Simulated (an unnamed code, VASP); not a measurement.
# YPd3: VASP beside the unnamed code

Aim: how closely do two programs agree when they are given the same cell, functional and k mesh?

Method: plane waves, with VASP 6.6.1 beside it; relaxation of cell and atoms at PBEsol, in the unnamed code.

## 1. Set-up

Symmetry: Pm-3m, No. 221, cubic system. The conventional cell has a = 4.073 Å, b = 4.073 Å, c = 4.073 Å, α = 90.00°, β = 90.00°, γ = 90.00°. Nearest to Y lie 12 Pd at 2.88 Å. Pd has 4 Y at 2.88 Å and 8 Pd at 2.88 Å nearest. Farther neighbours are not listed.

Structure file:

```cif
data_structure
_symmetry_space_group_name_H-M 'Pm-3m'
_symmetry_Int_Tables_number 221
_cell_length_a 4.0730
_cell_length_b 4.0730
_cell_length_c 4.0730
_cell_angle_alpha 90.000
_cell_angle_beta 90.000
_cell_angle_gamma 90.000
_cell_volume 67.57
loop_
_atom_site_label
_atom_site_type_symbol
_atom_site_symmetry_multiplicity
_atom_site_Wyckoff_symbol
_atom_site_fract_x
_atom_site_fract_y
_atom_site_fract_z
_atom_site_occupancy
Y1 Y 1 a 0.00000 0.00000 0.00000 1
Pd1 Pd 3 c 0.00000 0.50000 0.50000 1
```

## 2. The unnamed code: relaxation of cell and atoms, PBEsol

The unnamed code runs on its default PAW (the set named soft_2) files.

The relaxed volume is the usual yardstick between codes: its relative difference is about their pressure difference at one cell divided by the bulk modulus.

Contents of input.yaml:

```yaml
crystal:
  lattice:
    - [4.073, 0.0, 0.0]
    - [0.0, 4.073, 0.0]
    - [0.0, 0.0, 4.073]
  atoms:
    - { symbol: "Y", position: [0.0, 0.0, 0.0] }
    - { symbol: Pd, position: [0.0, 0.5, 0.5] }
    - { symbol: Pd, position: [0.5, 0.0, 0.5] }
    - { symbol: Pd, position: [0.5, 0.5, 0.0] }
hamiltonian:
  xc: pbesol
  pseudopotentials: { kind: paw }
kpoints:
  mp_grid: { grid: [6, 6, 6] }
scf:
  occupations: { method: fermi_dirac, width: 0.05 }
relax:
  f_tol: 0.01
  max_steps: 60
  cell: { stress_tol: 0.05 }
output:
  forces: true
  stress: true
```

The run is started by

```console
$ dft run input.yaml --threads 4 --pin off --max-ram 9216MiB --backend cpu --events-out ev --progress --plain --runs-dir out
```

Numbers of over 12 decimals in the logs are rounded to 6 here.

Log:

```text
Engine: dft, aarch64-unknown-linux-gnu
Pseudopotentials: kind: paw
Pseudopotential: Y, paw, valence charge 11, recommended cutoff 420 eV (normal), Y.paw
Pseudopotential: Pd, paw, valence charge 18, recommended cutoff 420 eV (normal), Pd.paw
Functional definition: PBEsol
  exchange = pbesol_x
  correlation = pbesol_c
Crystal: 4 atoms, lattice volume = 67.568 Å³
Basis set: ecut = 420 eV, 1357 PW (Γ), exchange–correlation on 60×60×60 points (8 copies of the dense FFT grid, shifted against one another)
Bands: 39, of which v1, the nominal top of the filled ones, is band 33 counted from 1 (32 counted from 0)
Symmetry: 48 space group operations
Space group: Pm-3m (ITA 221), of the structure as read, at distance tolerance 4.1e-5 Å
k-points: 20 of 216
Non-local potential: Y, projectors of the file, l = 0: 3, l = 1: 2, l = 2: 2, l = 3: 1
Non-local potential: Pd, projectors of the file, l = 0: 2, l = 1: 2, l = 2: 2, l = 3: 1
PAW form: soft (Blöchl's): semilocal exchange-correlation on the pseudo side does not see the compensation charge
PAW frozen core: Y, regenerated for the run's functional, and the local potential with it (the file was generated under x = pbe(κ = 0.804, μ = 0.219515), c = pbe(β = 0.066725))
PAW frozen core: Pd, regenerated for the run's functional, and the local potential with it (the file was generated under x = pbe(κ = 0.804, μ = 0.219515), c = pbe(β = 0.066725))
PAW one-centre angular grid: Y, 590 points (default); XC on 64 Gauss nodes
PAW one-centre angular grid: Pd, 590 points (default); XC on 64 Gauss nodes
Initial density: superposition of atomic densities (neutral atoms: chi_scale 0, normalization atom), corrected by the library's trained network
Initial wavefunctions: pseudopotential atomic-orbital guess
Functional: x = pbesol(κ = 0.804, μ = 0.123457), c = pbesol(β = 0.046)
SCF iter   1: F=—  HF=-24518.464175 eV  |F-HF|=—  |Δ(HF+E_count)|=         —  Δρ=1.19e-2  dr2=1.16e-1  ethr=1.77e-3  ⟨swp⟩=5.8  Hψ=2838  notcnv=0
preconditioner: auto → Kerker (q_TF=auto, 2.711 Å⁻¹)  [metal: Δε(μ)=0.077 eV  Ē_g=9.038 eV  σ=0.050 eV  W_gap=0.34  n_scr=26 (ndim 8)  ℏωp=28.2 eV  f_vac=0.000  D(μ)=3.43/eV (n_scr^D=26)]
SCF iter   2: F=—  HF=-24518.447703 eV  |F-HF|=—  |Δ(HF+E_count)|=   1.65e-2  Δρ=4.19e-3  dr2=1.74e-2  ethr=1.79e-4  ⟨swp⟩=2.0  Hψ=1016  notcnv=0  defer=21
SCF iter   3: F=—  HF=-24518.444963 eV  |F-HF|=—  |Δ(HF+E_count)|=   2.74e-3  Δρ=1.04e-3  dr2=1.11e-3  ethr=2.68e-5  ⟨swp⟩=2.0  Hψ=849  notcnv=0  defer=21
SCF iter   4: F=—  HF=-24518.444762 eV  |F-HF|=—  |Δ(HF+E_count)|=   2.01e-4  Δρ=2.21e-4  dr2=5.70e-5  ethr=1.71e-6  ⟨swp⟩=1.9  Hψ=901  notcnv=0  defer=21
SCF iter   5: F=—  HF=-24518.444762 eV  |F-HF|=—  |Δ(HF+E_count)|=   2.54e-8  Δρ=5.48e-5  dr2=2.42e-6  ethr=8.77e-8  ⟨swp⟩=2.0  Hψ=1052  notcnv=0  defer=21
SCF iter   6: F=-24518.444761 eV  HF=-24518.444761 eV  |F-HF|=2.70e-8  |Δ(HF+E_count)|=   4.68e-7  Δρ=1.01e-5  dr2=7.15e-8  ethr=1.54e-10  ⟨swp⟩=3.0  Hψ=2933  notcnv=0
SCF 1 converged in 6 iterations: F = -24518.444761 eV  dr2 = 7.15e-8
  greatest PAW one-centre occupation: 0.999 electrons in one spin orbital (limit 2), on the Pd atom at site 3 (counted from 0), in its partial waves of l = 0
relax step   1: F+E_penalty+E_count = -24518.44476103 eV  Δ(F+E_penalty+E_count) = +0.000e0 eV  max|allowed force component| = 8.086e-29 eV/Å  Δτ_max = 0.0000 Å  P = -1.632 GPa  Ω = 67.568 Å³  (6 SCF iters, dr2 threshold 1.00e-7 eV, accepted)
[...]
relax step   2: F+E_penalty+E_count = -24518.43884740 eV  Δ(F+E_penalty+E_count) = +5.914e-3 eV  max|allowed force component| = 1.519e-29 eV/Å  Δτ_max = 0.0000 Å  P = +2.779 GPa  Ω = 65.587 Å³  energy of the carried Pulay correction = +3.934e-4 eV  (6 SCF iters, dr2 threshold 4.00e-7 eV, rejected (line search))
[...]
relax step   3: F+E_penalty+E_count = -24518.44888585 eV  Δ(F+E_penalty+E_count) = -4.125e-3 eV  max|allowed force component| = 4.450e-29 eV/Å  Δτ_max = 0.0000 Å  P = -0.058 GPa  Ω = 66.821 Å³  energy of the carried Pulay correction = +1.469e-4 eV  (9 SCF iters, accepted)
[...]
relax step   4: F+E_penalty+E_count = -24518.44889601 eV  Δ(F+E_penalty+E_count) = -1.016e-5 eV  max|allowed force component| = 2.314e-29 eV/Å  Δτ_max = 0.0000 Å  P = -0.000 GPa  Ω = 66.795 Å³  energy of the carried Pulay correction = +1.522e-4 eV  (6 SCF iters, dr2 threshold 8.53e-9 eV, accepted)
[...]
relax step   5: F+E_penalty+E_count = -24518.44873671 eV  Δ(F+E_penalty+E_count) = +1.593e-4 eV  max|allowed force component| = 2.229e-29 eV/Å  Δτ_max = 0.0000 Å  P = +0.004 GPa  Ω = 66.795 Å³  stress off target by 3.60e-3 GPa  SCF on the basis re-selected at this cell (its energy is not comparable with the rows above)  (8 SCF iters)
basis re-selected at this cell: Δ(F+E_penalty+E_count) = +1.593e-4 eV, ΔP = +0.004 GPa vs the last step (what re-selecting the basis moved, of the pressure what is left beyond the Pulay correction that the steps carried, after the strain that the cell walked since its last selection, with what the two solves' SCF thresholds leave and, on support functions, any second-order correction that the steps lacked; it is no m [...]
SCF converged after 8 iterations
Free energy (F): -24518.448737 eV
Harris-Foulkes:  -24518.448737 eV  (|F-HF|=3.64e-12)
Internal energy: -24518.423326 eV  (E = F + TS)
E sigma→0 (E₀):  -24518.436031 eV
Entropy (-TS):   -0.025411 eV (-6.353 meV/atom)
Fermi energy:    17.602756 eV
--- Per-component energies (eV) ---
  E_band       = -547.878247
  E_kinetic    = 1855.328112
  E_local      = -6441.250790  (includes V_loc(G=0)·N_el)
  E_nonlocal   = 708.520900
  E_hartree    = 2606.604204
  E_xc         = -678.598638
  E_vxc        = -836.753522  (∫ρ·V_xc dr)
  E_paw        = -13829.601812  (= ΣΔE_a)
  E_vpaw       = -1046.931935  (= ΣTr[D̂ρ^β])
  E_aug_tail   = 0.000580  (compensation charges beyond the density's cutoff)
  E_ewald      = -8740.482228
  E_core_change = 1.056345  (= ΣΔE_core)
  E_smearing   = -0.025411  (= −TS)
  E_closure    = -0.000000  (closes the sum)
  Σ components = -24518.448737   (vs F -24518.448737, Δ=0.00e0)
--- Forces (eV/Å), atoms counted from 1 ---
  atom   1  Y      0.00000000     0.00000000    -0.00000000
  atom   2  Pd     0.00000000    -0.00000000     0.00000000
  atom   3  Pd    -0.00000000    -0.00000000     0.00000000
  atom   4  Pd    -0.00000000    -0.00000000     0.00000000
  max |Σ_I F_I| component: 4.18e-29 eV/Å
--- Stress (GPa, compression-positive) ---
        0.003597       0.000000      -0.000000
        0.000000       0.003597       0.000000
       -0.000000       0.000000       0.003597
  P = ⅓ Tr σ = 0.0036 GPa (0.036 kbar)
--- Relaxed structure (4 steps of the walk, 3 accepted, 1 SCFs on fresh bases) ---
  F+E_penalty+E_count = -24518.44873671 eV   max|allowed force component| = 2.229e-29 eV/Å   (the final SCF, on the basis selected at the relaxed cell)
  cell:  # Å, volume = 66.7948 Å³
    - [4.057398, 0, 0]
    - [0, 4.057398, 0]
    - [0, 0, 4.057398]
  atoms:
    - { symbol: Y, position: [0, 0, 0] }
    - { symbol: Pd, position: [0, 0.5, 0.5] }
    - { symbol: Pd, position: [0.5, 0, 0.5] }
    - { symbol: Pd, position: [0.5, 0.5, 0] }
```

Run time: 6.4 s. Hardware: 4 threads of Arm Neoverse N1, shared host; peak memory 0.39 GiB.

## 3. VASP: relaxation of cell and atoms, PBEsol

The same cell, functional, mesh and smearing now go to VASP, with its own data sets and cutoff.

Lines of VASP's logs that name or quote its potential files are left out.

Contents of INCAR:

```
SYSTEM = YPd3
PREC = Accurate
ENCUT = 520
EDIFF = 1E-06
NELM = 100
ISMEAR = -1
SIGMA = 0.05
LREAL = .FALSE.
ALGO = Normal
GGA = PS
NBANDS = 26
LASPH = .TRUE.
LORBIT = 11
LWAVE = .FALSE.
LCHARG = .FALSE.
KPAR = 2
IBRION = 2
NSW = 60
ISIF = 3
EDIFFG = -0.01
```

Contents of POSCAR:

```
YPd3
1.0
    4.0730000000      0.0000000000      0.0000000000
    0.0000000000      4.0730000000      0.0000000000
    0.0000000000      0.0000000000      4.0730000000
Y Pd
1 3
Direct
    0.0000000000      0.0000000000      0.0000000000
    0.0000000000      0.5000000000      0.5000000000
    0.5000000000      0.0000000000      0.5000000000
    0.5000000000      0.5000000000      0.0000000000
```

Contents of KPOINTS:

```
Automatic mesh
0
Gamma
6 6 6
0 0 0
```

The projector-augmented-wave data sets are Y_sv and Pd (PBE family, release 64).

The run is started by

```console
$ mpirun -np 2 vasp_std
```

Log:

```text
[banner, memory and clock lines left out]
running    2 mpi-ranks, on    1 nodes
 distrk:  each k-point on    1 cores,    2 groups
 distr:  one band on    1 cores,    1 groups

 POSCAR found type information on POSCAR Y Pd
 POSCAR found :  2 types and       4 ions
|                                                                             |
|               ----> ADVICE to this user running VASP <----                  |
|                                                                             |
|     You enforced a specific xc type in the INCAR file but a different       |
|     [... a line on the potential file left out ...]
|     I HOPE YOU KNOW WHAT YOU ARE DOING!                                     |
|                                                                             |

 LDA part: xc-table for (Slater+PW92), standard interpolation
 POSCAR, INCAR and KPOINTS ok, starting setup
 FFT: planning ... GRIDC
 FFT: planning ... GRID_SOFT
 FFT: planning ... GRID
 WAVECAR not read
 entering main loop
       N       E                     dE             d eps       ncg     rms          rms(c)
DAV:   1     0.254552901592E+03    0.25455E+03   -0.21350E+04  1040   0.156E+03
DAV:   2    -0.186959213241E+02   -0.27325E+03   -0.26439E+03  1128   0.356E+02
DAV:   3    -0.290236581599E+02   -0.10328E+02   -0.10139E+02  1376   0.608E+01
DAV:   4    -0.292746761251E+02   -0.25102E+00   -0.25025E+00  1312   0.827E+00
DAV:   5    -0.292815110438E+02   -0.68349E-02   -0.68327E-02  1278   0.111E+00    0.415E+01
DAV:   6    -0.284231443277E+02    0.85837E+00   -0.46432E+00  1050   0.148E+01    0.196E+01
DAV:   7    -0.283037814274E+02    0.11936E+00   -0.24161E+00  1212   0.951E+00    0.153E+01
DAV:   8    -0.281381905827E+02    0.16559E+00   -0.96428E-01  1232   0.660E+00    0.248E+00
DAV:   9    -0.281288592936E+02    0.93313E-02   -0.81186E-02  1100   0.192E+00    0.134E+00
DAV:  10    -0.281282337342E+02    0.62556E-03   -0.44218E-03  1268   0.434E-01    0.166E-01
DAV:  11    -0.281282921616E+02   -0.58427E-04   -0.76523E-04  1162   0.187E-01    0.216E-01
DAV:  12    -0.281282251733E+02    0.66988E-04   -0.22242E-04  1066   0.892E-02    0.254E-02
DAV:  13    -0.281282257251E+02   -0.55186E-06   -0.99096E-06  1166   0.193E-02
   1 F= -.28128226E+02 E0= -.28115469E+02  d E =-.281282E+02
 curvature:   0.00 expect dE= 0.000E+00 dE for cont linesearch  0.000E+00
 trial: gam= 0.00000 g(F)=  0.000E+00 g(S)=  0.195E-01 ort = 0.000E+00 (trialstep = 0.100E+01)
 search vector abs. value=  0.195E-01
 bond charge predicted
       N       E                     dE             d eps       ncg     rms          rms(c)
DAV:   1    -0.285400078786E+02   -0.41178E+00   -0.63483E+00  1048   0.196E+01    0.683E+00
DAV:   2    -0.282801870374E+02    0.25982E+00   -0.33546E+00  1222   0.123E+01    0.417E+00
DAV:   3    -0.281332435344E+02    0.14694E+00   -0.41365E-01  1170   0.450E+00    0.872E-01
DAV:   4    -0.281261907554E+02    0.70528E-02   -0.14549E-01  1292   0.165E+00    0.170E+00
DAV:   5    -0.281249587956E+02    0.12320E-02   -0.76848E-03  1244   0.448E-01    0.122E+00
DAV:   6    -0.281261904499E+02   -0.12317E-02   -0.16596E-03  1122   0.248E-01    0.576E-01
DAV:   7    -0.281265450536E+02   -0.35460E-03   -0.20254E-03  1346   0.266E-01    0.895E-02
DAV:   8    -0.281265260524E+02    0.19001E-04   -0.12475E-04  1444   0.628E-02    0.442E-02
DAV:   9    -0.281265263687E+02   -0.31629E-06   -0.40260E-05  1286   0.360E-02    0.598E-02
DAV:  10    -0.281265295237E+02   -0.31550E-05   -0.15908E-05  1050   0.295E-02    0.124E-02
DAV:  11    -0.281265294879E+02    0.35897E-07   -0.14553E-06   898   0.708E-03
   2 F= -.28126529E+02 E0= -.28113581E+02  d E =0.169624E-02
 trial-energy change:    0.001696  1 .order    0.002075   -0.019472    0.023622
 step:   0.4650(harm=  0.4518)  dis= 0.00000  next Energy=   -28.132791 (dE=-0.456E-02)
 bond charge predicted
       N       E                     dE             d eps       ncg     rms          rms(c)
DAV:   1    -0.282467506829E+02   -0.12022E+00   -0.17975E+00  1040   0.106E+01    0.340E+00
DAV:   2    -0.281659689971E+02    0.80782E-01   -0.81578E-01  1230   0.609E+00    0.195E+00
DAV:   3    -0.281347035862E+02    0.31265E-01   -0.10539E-01  1194   0.217E+00    0.480E-01
DAV:   4    -0.281323355611E+02    0.23680E-02   -0.38037E-02  1370   0.893E-01    0.593E-01
DAV:   5    -0.281322537571E+02    0.81804E-04   -0.13996E-03  1166   0.227E-01    0.446E-01
DAV:   6    -0.281327739097E+02   -0.52015E-03   -0.58489E-04  1140   0.151E-01    0.575E-02
DAV:   7    -0.281328158841E+02   -0.41974E-04   -0.17904E-04  1586   0.654E-02    0.374E-02
DAV:   8    -0.281328199173E+02   -0.40332E-05   -0.32891E-05  1476   0.278E-02    0.643E-02
DAV:   9    -0.281328179179E+02    0.19994E-05   -0.81057E-06  1028   0.192E-02    0.128E-02
DAV:  10    -0.281328176933E+02    0.22459E-06   -0.72796E-07   634   0.418E-03
   3 F= -.28132818E+02 E0= -.28119956E+02  d E =-.459197E-02
 curvature:  -0.23 expect dE=-0.751E-09 dE for cont linesearch -0.751E-09
 trial: gam= 0.00000 g(F)=  0.421E-64 g(S)=  0.333E-08 ort =-0.805E-05 (trialstep = 0.893E+00)
 search vector abs. value=  0.343E-08
 reached required accuracy - stopping structural energy minimisation
```

[end of part 1 of 2]

[Lines on the potential files, build, host, timing and source positions are cut from VASP's logs without a mark.]

[Logs are printed without paths, hosts, clocks, repeated set-up lines and the standing remarks that a program may print on its own settings, such as how far it seeks lower states.]

[Hosts, paths, dates, database ids (printed as entryN), source tags and the programs' standing remarks are cut or masked in the printed files.]
